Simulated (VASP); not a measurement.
# Cu3Pd (Pm-3m) in VASP: notebook, part 3 of 3

VASP 6.6.1.

## Step 6: Single point, r2SCAN (12.01 Å³/atom)

This run uses another cell than the first one, of 12.01 Å³/atom.

Input file POSCAR:

```
Cu3Pd
1.0
    3.6350861158      0.0000000000      0.0000000000
    0.0000000000      3.6350861158      0.0000000000
    0.0000000000      0.0000000000      3.6350861158
Cu Pd
3 1
Direct
    0.0000000000      0.5000000000      0.5000000000
    0.5000000000      0.0000000000      0.5000000000
    0.5000000000      0.5000000000      0.0000000000
    0.0000000000      0.0000000000      0.0000000000
```

Input file INCAR.step1:

```
SYSTEM = Cu3Pd
PREC = Accurate ; ENCUT = 520
ISMEAR = 0 ; SIGMA = 0.1
LREAL = .FALSE. ; LASPH = .TRUE.
NELM = 80 ; NBANDS = 30
GGA = PE ; ALGO = Normal
EDIFF = 1E-4 ; LWAVE = .TRUE.
LCHARG = .FALSE.
```

Input file INCAR.step2:

```
SYSTEM = Cu3Pd
PREC = Accurate ; ENCUT = 520
EDIFF = 1E-6 ; ISMEAR = 0
SIGMA = 0.1 ; LREAL = .FALSE.
LASPH = .TRUE. ; NELM = 80
ALGO = Normal ; ISIF = 2
LWAVE = .FALSE. ; LCHARG = .FALSE.
METAGGA = R2SCAN ; LMIXTAU = .TRUE.
NBANDS = 30 ; ISTART = 1
```

Input file KPOINTS:

```
regular mesh
0
G
  12 12 12
  0 0 0
```

Potentials or basis: VASP PAW PBE potentials, release 64 (Cu, Pd).

Command:

```
> cat potpaw_PBE.64/Cu/POTCAR potpaw_PBE.64/Pd/POTCAR > POTCAR
> cp INCAR.step1 INCAR
> mpirun -np 1 vasp_std > vasp.out
> cp INCAR.step2 INCAR
> mpirun -np 1 vasp_std > vasp.out
```

OUTCAR:

```text
SYSTEM = Cu3Pd
   PREC = Accurate
   ENCUT = 520
   EDIFF = 1E-6
   ISMEAR = 0
   LREAL = .FALSE.
   LASPH = .TRUE.
   NELM = 80
   ISIF = 2
   METAGGA = R2SCAN
   ISTART = 1

 ion  position               nearest neighbor table
   1  0.000  0.500  0.500-   2 2.57   3 2.57   4 2.57   3 2.57   4 2.57   2 2.57   4 2.57   4 2.57
                             2 2.57   3 2.57   3 2.57   2 2.57
   2  0.500  0.000  0.500-   1 2.57   3 2.57   4 2.57   3 2.57   4 2.57   1 2.57   3 2.57   3 2.57
                             1 2.57   4 2.57   4 2.57   1 2.57
   3  0.500  0.500  0.000-   1 2.57   2 2.57   4 2.57   1 2.57   2 2.57   2 2.57   4 2.57   2 2.57
                             1 2.57   4 2.57   1 2.57   4 2.57
   4  0.000  0.000  0.000-   1 2.57   2 2.57   3 2.57   1 2.57   2 2.57   1 2.57   3 2.57   1 2.57
                             2 2.57   3 2.57   2 2.57   3 2.57

  LATTYP: Found a simple cubic cell.
 ALAT       =     3.6350861158

  Lattice vectors:

 A1 = (   3.6350861158,   0.0000000000,   0.0000000000)
 A2 = (   0.0000000000,   3.6350861158,   0.0000000000)
 A3 = (   0.0000000000,   0.0000000000,   3.6350861158)

Analysis of symmetry for initial positions (statically):
=====================================================================
 Subroutine PRICEL returns:
 Original cell was already a primitive cell.

 Routine SETGRP: Setting up the symmetry group for a
 simple cubic supercell.

 Subroutine GETGRP returns: Found 48 space group operations
 (whereof 48 operations were pure point group operations)
 out of a pool of 48 trial point group operations.

The static configuration has the point symmetry O_h .

Analysis of symmetry for dynamics (positions and initial velocities):
=====================================================================
 Subroutine PRICEL returns:
 Original cell was already a primitive cell.

 Routine SETGRP: Setting up the symmetry group for a
 simple cubic supercell.

 Subroutine GETGRP returns: Found 48 space group operations
 (whereof 48 operations were pure point group operations)
 out of a pool of 48 trial point group operations.

The dynamic configuration has the point symmetry O_h .

 Subroutine INISYM returns: Found 48 space group operations
 (whereof 48 operations are pure point group operations),
 and found     1 'primitive' translations

----------------------------------------------------------------------------------------

                                     Primitive cell

  volume of cell :      48.0335

  direct lattice vectors                    reciprocal lattice vectors
     3.635086116  0.000000000  0.000000000     0.275096646  0.000000000  0.000000000
     0.000000000  3.635086116  0.000000000     0.000000000  0.275096646  0.000000000
     0.000000000  0.000000000  3.635086116     0.000000000  0.000000000  0.275096646

  length of vectors
     3.635086116  3.635086116  3.635086116     0.275096646  0.275096646  0.275096646

  position of ions in fractional coordinates (direct lattice)
     0.000000000  0.500000000  0.500000000
     0.500000000  0.000000000  0.500000000
     0.500000000  0.500000000  0.000000000
     0.000000000  0.000000000  0.000000000

  ion indices of the primitive-cell ions
   primitive index   ion index
                 1           1
                 2           2
                 3           3
                 4           4
[... 28 lines left out ...]
            Coordinates               Weight
  0.000000  0.000000  0.000000      1.000000
  0.083333  0.000000  0.000000      6.000000
  0.166667  0.000000  0.000000      6.000000
  0.250000  0.000000  0.000000      6.000000
  0.333333  0.000000  0.000000      6.000000
  0.416667  0.000000  0.000000      6.000000
[... 16 lines left out ...]
  0.333333  0.333333  0.000000     12.000000
  0.416667  0.333333  0.000000     24.000000
 [... further k-points ...]
   k-points           NKPTS =     84   k-points in BZ     NKDIM =     84   number of bands    NBANDS=     30
   number of dos      NEDOS =    301   number of ions     NIONS =      4
   total plane-waves  NPLWV =  21952
   dimension x,y,z NGX =    28 NGY =   28 NGZ =   28
   dimension x,y,z NGXF=    56 NGYF=   56 NGZF=   56
   ions per type =               3   1
   NGX,Y,Z   is equivalent  to a cutoff of  12.81, 12.81, 12.81 a.u.
   NGXF,Y,Z  is equivalent  to a cutoff of  25.61, 25.61, 25.61 a.u.
 SYSTEM =  Cu3Pd
   PREC   = accura    normal or accurate (medium, high low for compatibility)
   ISTART =      1    job   : 0-new  1-cont  2-samecut
   ICHARG =      0    charge: 1-file 2-atom 10-const
   ISPIN  =      1    spin polarized calculation?
   LNONCOLLINEAR =      F non collinear calculations
   LSORBIT =      F    spin-orbit coupling
   LASPH  =      T    aspherical Exc in radial PAW
   ENCUT  =  520.0 eV  38.22 Ry    6.18 a.u.   6.76  6.76  6.76*2*pi/ulx,y,z
   NELM   =     80;   NELMIN=  2; NELMDL=  0     # of ELM steps
   EDIFF  = 0.1E-05   stopping-criterion for ELM
   LREAL  =      F    real-space projection
   EDIFFG = 0.1E-04   stopping-criterion for IOM
   NSW    =      0    number of steps for IOM
   IBRION =     -1    ionic relax: 0-MD 1-quasi-New 2-CG
   NFREE  =      0    steps in history (QN), initial steepest desc. (CG)
   ISIF   =      2    stress and relaxation
   ISYM   =      2    0-nonsym 1-usesym 2-fastsym
   POTIM  = 0.5000    time-step for ionic-motion
   TEBEG  =    0.0;   TEEND  =   0.0 temperature during run
   PSTRESS=    0.0 pullay stress
   NELECT =      43.0000    total number of electrons
   NUPDOWN=      -1.0000    fix difference up-down
   EMIN   =  10.00;   EMAX   =-10.00  energy-range for DOS
   EFERMI =   0.00;   METHOD = LEGACY
   ISMEAR =     0;   SIGMA  =   0.10  broadening in eV -4-tet -1-fermi 0-gaus
   EFERMI_NEDOS =   21; number of points for ismear=-14 and -15
   IALGO  =     38    algorithm
   IMIX   =      4    mixing-type and parameters
     AMIX     =   0.40;   BMIX     =  1.00
     AMIX_MAG =   1.60;   BMIX_MAG =  1.00
  volume/ion in A,a.u.               =      12.01        81.04
  Fermi-wavevector in a.u.,A,eV,Ry     =   1.577792  2.981594 33.870697  2.489426
  Thomas-Fermi vector in A             =   2.678420
   LORBIT       =      0    0 simple, 1 ext, 2 COOP (PROOUT), +10 PAW based schemes
   METAGGA = R2SCAN    functional components
   LHFCALC =     F    Hartree Fock is set to
   AEXX    =    0.0000 exact exchange contribution
   IVDW    =     0    specifies the selected vdW correction
   LEPSILON=     F    determine dielectric tensor
   LRPA    =     F    only Hartree local field effects (RPA)
 non-spin polarized calculation
 Gauss-broadening in eV      SIGMA  =   0.10
  energy-cutoff  :      520.00
  volume of cell :       48.03
 maximum number of plane-waves:      1328
 NGX is ok and might be reduce to    28
   NGX = 13   NGY = 13   NGZ = 13

 number of electron      42.9999994 magnetization

 Free energy of the ion-electron system (eV)
  ---------------------------------------------------
  ext. energy  EPLUGINS =         0.00000000
  ---------------------------------------------------
  free energy    TOTEN  =       -55.81608431 eV

  energy without entropy =      -55.80983192  energy(sigma->0) =      -55.81295812

 E-fermi :   8.5243     XC(G=0): -14.1378

 val. band max:        8.5126504515   @ k =   0.4167   0.3333   0.0833
 cond. band min:       8.5492393553   @ k =   0.5000   0.5000   0.2500
 fundamental gap:      0.0365889037
 Fermi energy:         8.5242985958

 k-point     1 :       0.0000    0.0000    0.0000
  band No.  band energies     occupation
      1      -0.6540      2.00000
      2       2.8917      2.00000
      3       2.8917      2.00000
      4       3.6962      2.00000
      5       3.6962      2.00000
      6       3.6962      2.00000
[... 781 lines left out ...]
     29      21.3169      0.00000
     30      22.2586      0.00000

 [... further k-points ...]

------------------------ aborting loop because EDIFF is reached ----------------------------------------

  FORCE on cell =-STRESS in cart. coord.  units (eV):
  Direction    XX          YY          ZZ          XY          YZ          ZX
  --------------------------------------------------------------------------------------
  -------------------------------------------------------------------------------------
  Total        1.9279883      1.9279883      1.9279883      0.0000000     -0.0000000      0.0000000
  in kB       64.3088675     64.3088675     64.3088675      0.0000000     -0.0000000      0.0000000
  external PRESSURE =      64.3088675 kB  Pullay stress =       0.0000000 kB

 VOLUME and BASIS-vectors are now :
 -----------------------------------------------------------------------------
  energy-cutoff  :      520.00
  volume of cell :       48.03
      direct lattice vectors                 reciprocal lattice vectors
     3.635086116  0.000000000  0.000000000     0.275096646  0.000000000  0.000000000
     0.000000000  3.635086116  0.000000000     0.000000000  0.275096646  0.000000000
     0.000000000  0.000000000  3.635086116     0.000000000  0.000000000  0.275096646

 POSITION                                       TOTAL-FORCE (eV/Angst)
 -----------------------------------------------------------------------------------
      0.00000      1.81754      1.81754         0.000000      0.000000      0.000000
      1.81754      0.00000      1.81754         0.000000      0.000000      0.000000
      1.81754      1.81754      0.00000         0.000000      0.000000      0.000000
      0.00000      0.00000      0.00000         0.000000      0.000000      0.000000
 -----------------------------------------------------------------------------------
    total drift:                                0.000000      0.000000      0.000000

  FREE ENERGIE OF THE ION-ELECTRON SYSTEM (eV)
  ---------------------------------------------------
  free  energy   TOTEN  =       -55.8160843126 eV

  energy  without entropy=      -55.8098319247  energy(sigma->0) =      -55.81295812
```

Run time: 10 min. Hardware: 1 thread of Intel Xeon 8259CL, shared host; peak memory 0.25 GiB.

Results:

- Free energy: -55.8161 eV
- Pressure: 6.4 GPa
- Band gap on the k mesh: zero (an odd number of electrons rules out a gap without spin polarisation)

Caveat: the cell stands under pressure; the PAW data sets were made with another functional, which shifts forces and pressure a little.

## Step 7: Single point, r2SCAN

This run uses another cell than the first one, of 12.38 Å³/atom.

Input file POSCAR:

```
Cu3Pd
1.0
    3.6721813933      0.0000000000      0.0000000000
    0.0000000000      3.6721813933      0.0000000000
    0.0000000000      0.0000000000      3.6721813933
Cu Pd
3 1
Direct
    0.0000000000      0.5000000000      0.5000000000
    0.5000000000      0.0000000000      0.5000000000
    0.5000000000      0.5000000000      0.0000000000
    0.0000000000      0.0000000000      0.0000000000
```

Input file INCAR.step1:

```
PREC     = Accurate       # precision mode
ENCUT    = 520            # plane-wave cutoff, eV
ISMEAR   = 0              # smearing method
SIGMA    = 0.1            # smearing width, eV
LREAL    = F              # projectors in reciprocal space
LASPH    = T              # aspherical terms in the spheres
NELM     = 100            # most SCF steps
NBANDS   = 30             # bands
GGA      = PE             # functional
ALGO     = Normal         # electronic algorithm
EDIFF    = 1E-4           # SCF threshold, eV
LWAVE    = T              # write WAVECAR
LCHARG   = F              # write CHGCAR
```

Input file INCAR.step2:

```
PREC     = Accurate       # precision mode
ENCUT    = 520            # plane-wave cutoff, eV
EDIFF    = 1E-6           # SCF threshold, eV
ISMEAR   = 0              # smearing method
SIGMA    = 0.1            # smearing width, eV
LREAL    = F              # projectors in reciprocal space
LASPH    = T              # aspherical terms in the spheres
NELM     = 100            # most SCF steps
ALGO     = Normal         # electronic algorithm
ISIF     = 2              # what is computed and relaxed
LWAVE    = F              # write WAVECAR
LCHARG   = F              # write CHGCAR
METAGGA  = R2SCAN         # meta-GGA
LMIXTAU  = T            
NBANDS   = 30             # bands
ISTART   = 1
```

Input file KPOINTS:

```
Automatic mesh
0
Gamma
  12 12 12
```

Command:

```
> cat potpaw_PBE.64/Cu/POTCAR potpaw_PBE.64/Pd/POTCAR > POTCAR
> cp INCAR.step1 INCAR
> mpirun -np 1 vasp_std > vasp.out
> cp INCAR.step2 INCAR
> mpirun -np 1 vasp_std > vasp.out
```

It took 6.1 min on 1 thread of Intel Xeon 8259CL, shared host; peak memory 0.24 GiB.

The run converged. Its results:

| Property | Result |
| --- | --- |
| Free energy | -55.8502 eV |
| Pressure | 0.8 GPa |
| Band gap on the k mesh | zero (an odd number of electrons rules out a gap without spin polarisation) |

Levels at points of the mesh, in eV from the Fermi level:
```csv
k point,band 18,band 19,band 20,band 21,band 22,band 23,band 24,band 25
"(0.00, 0.00, 0.00)",-0.94,-0.47,-0.47,-0.47,2.25,2.25,2.25,8.71
"(0.50, 0.00, 0.00)",-1.73,-1.61,-1.31,-1.29,-0.49,7.40,7.40,7.58
"(0.50, 0.50, 0.00)",-1.97,-1.70,-1.70,0.05,0.05,1.18,1.30,9.78
"(0.50, 0.50, 0.50)",-0.98,-0.83,-0.83,-0.81,-0.09,-0.09,-0.09,5.27
```

Caveat: the PAW data sets were made with another functional, which shifts forces and pressure a little.

## Step 8: Summary

```csv
cell,k mesh,gap on the mesh (eV),pressure (GPa)
"a = 3.690 Å, 4 atoms",6 × 6 × 6,none,-1.7
"a = 3.519 Å, 4 atoms",12 × 12 × 12,none,31.1
"a = 3.559 Å, 4 atoms",12 × 12 × 12,none,21.3
"a = 3.597 Å, 4 atoms",12 × 12 × 12,none,13.1
"a = 3.635 Å, 4 atoms",12 × 12 × 12,none,6.4
"a = 3.672 Å, 4 atoms",12 × 12 × 12,none,0.8
```

Alike in all rows: task single point; level r2SCAN; potentials or basis VASP PAW PBE potentials, release 64 (Cu, Pd); no spin polarisation; cutoff (eV) 520; smearing gaussian 0.1 eV.

Caveats: the PAW data sets were made with another functional, which shifts forces and pressure a little; the cell stands under pressure (at least some runs).

Absolute energies hang on the potentials; compare differences alone.
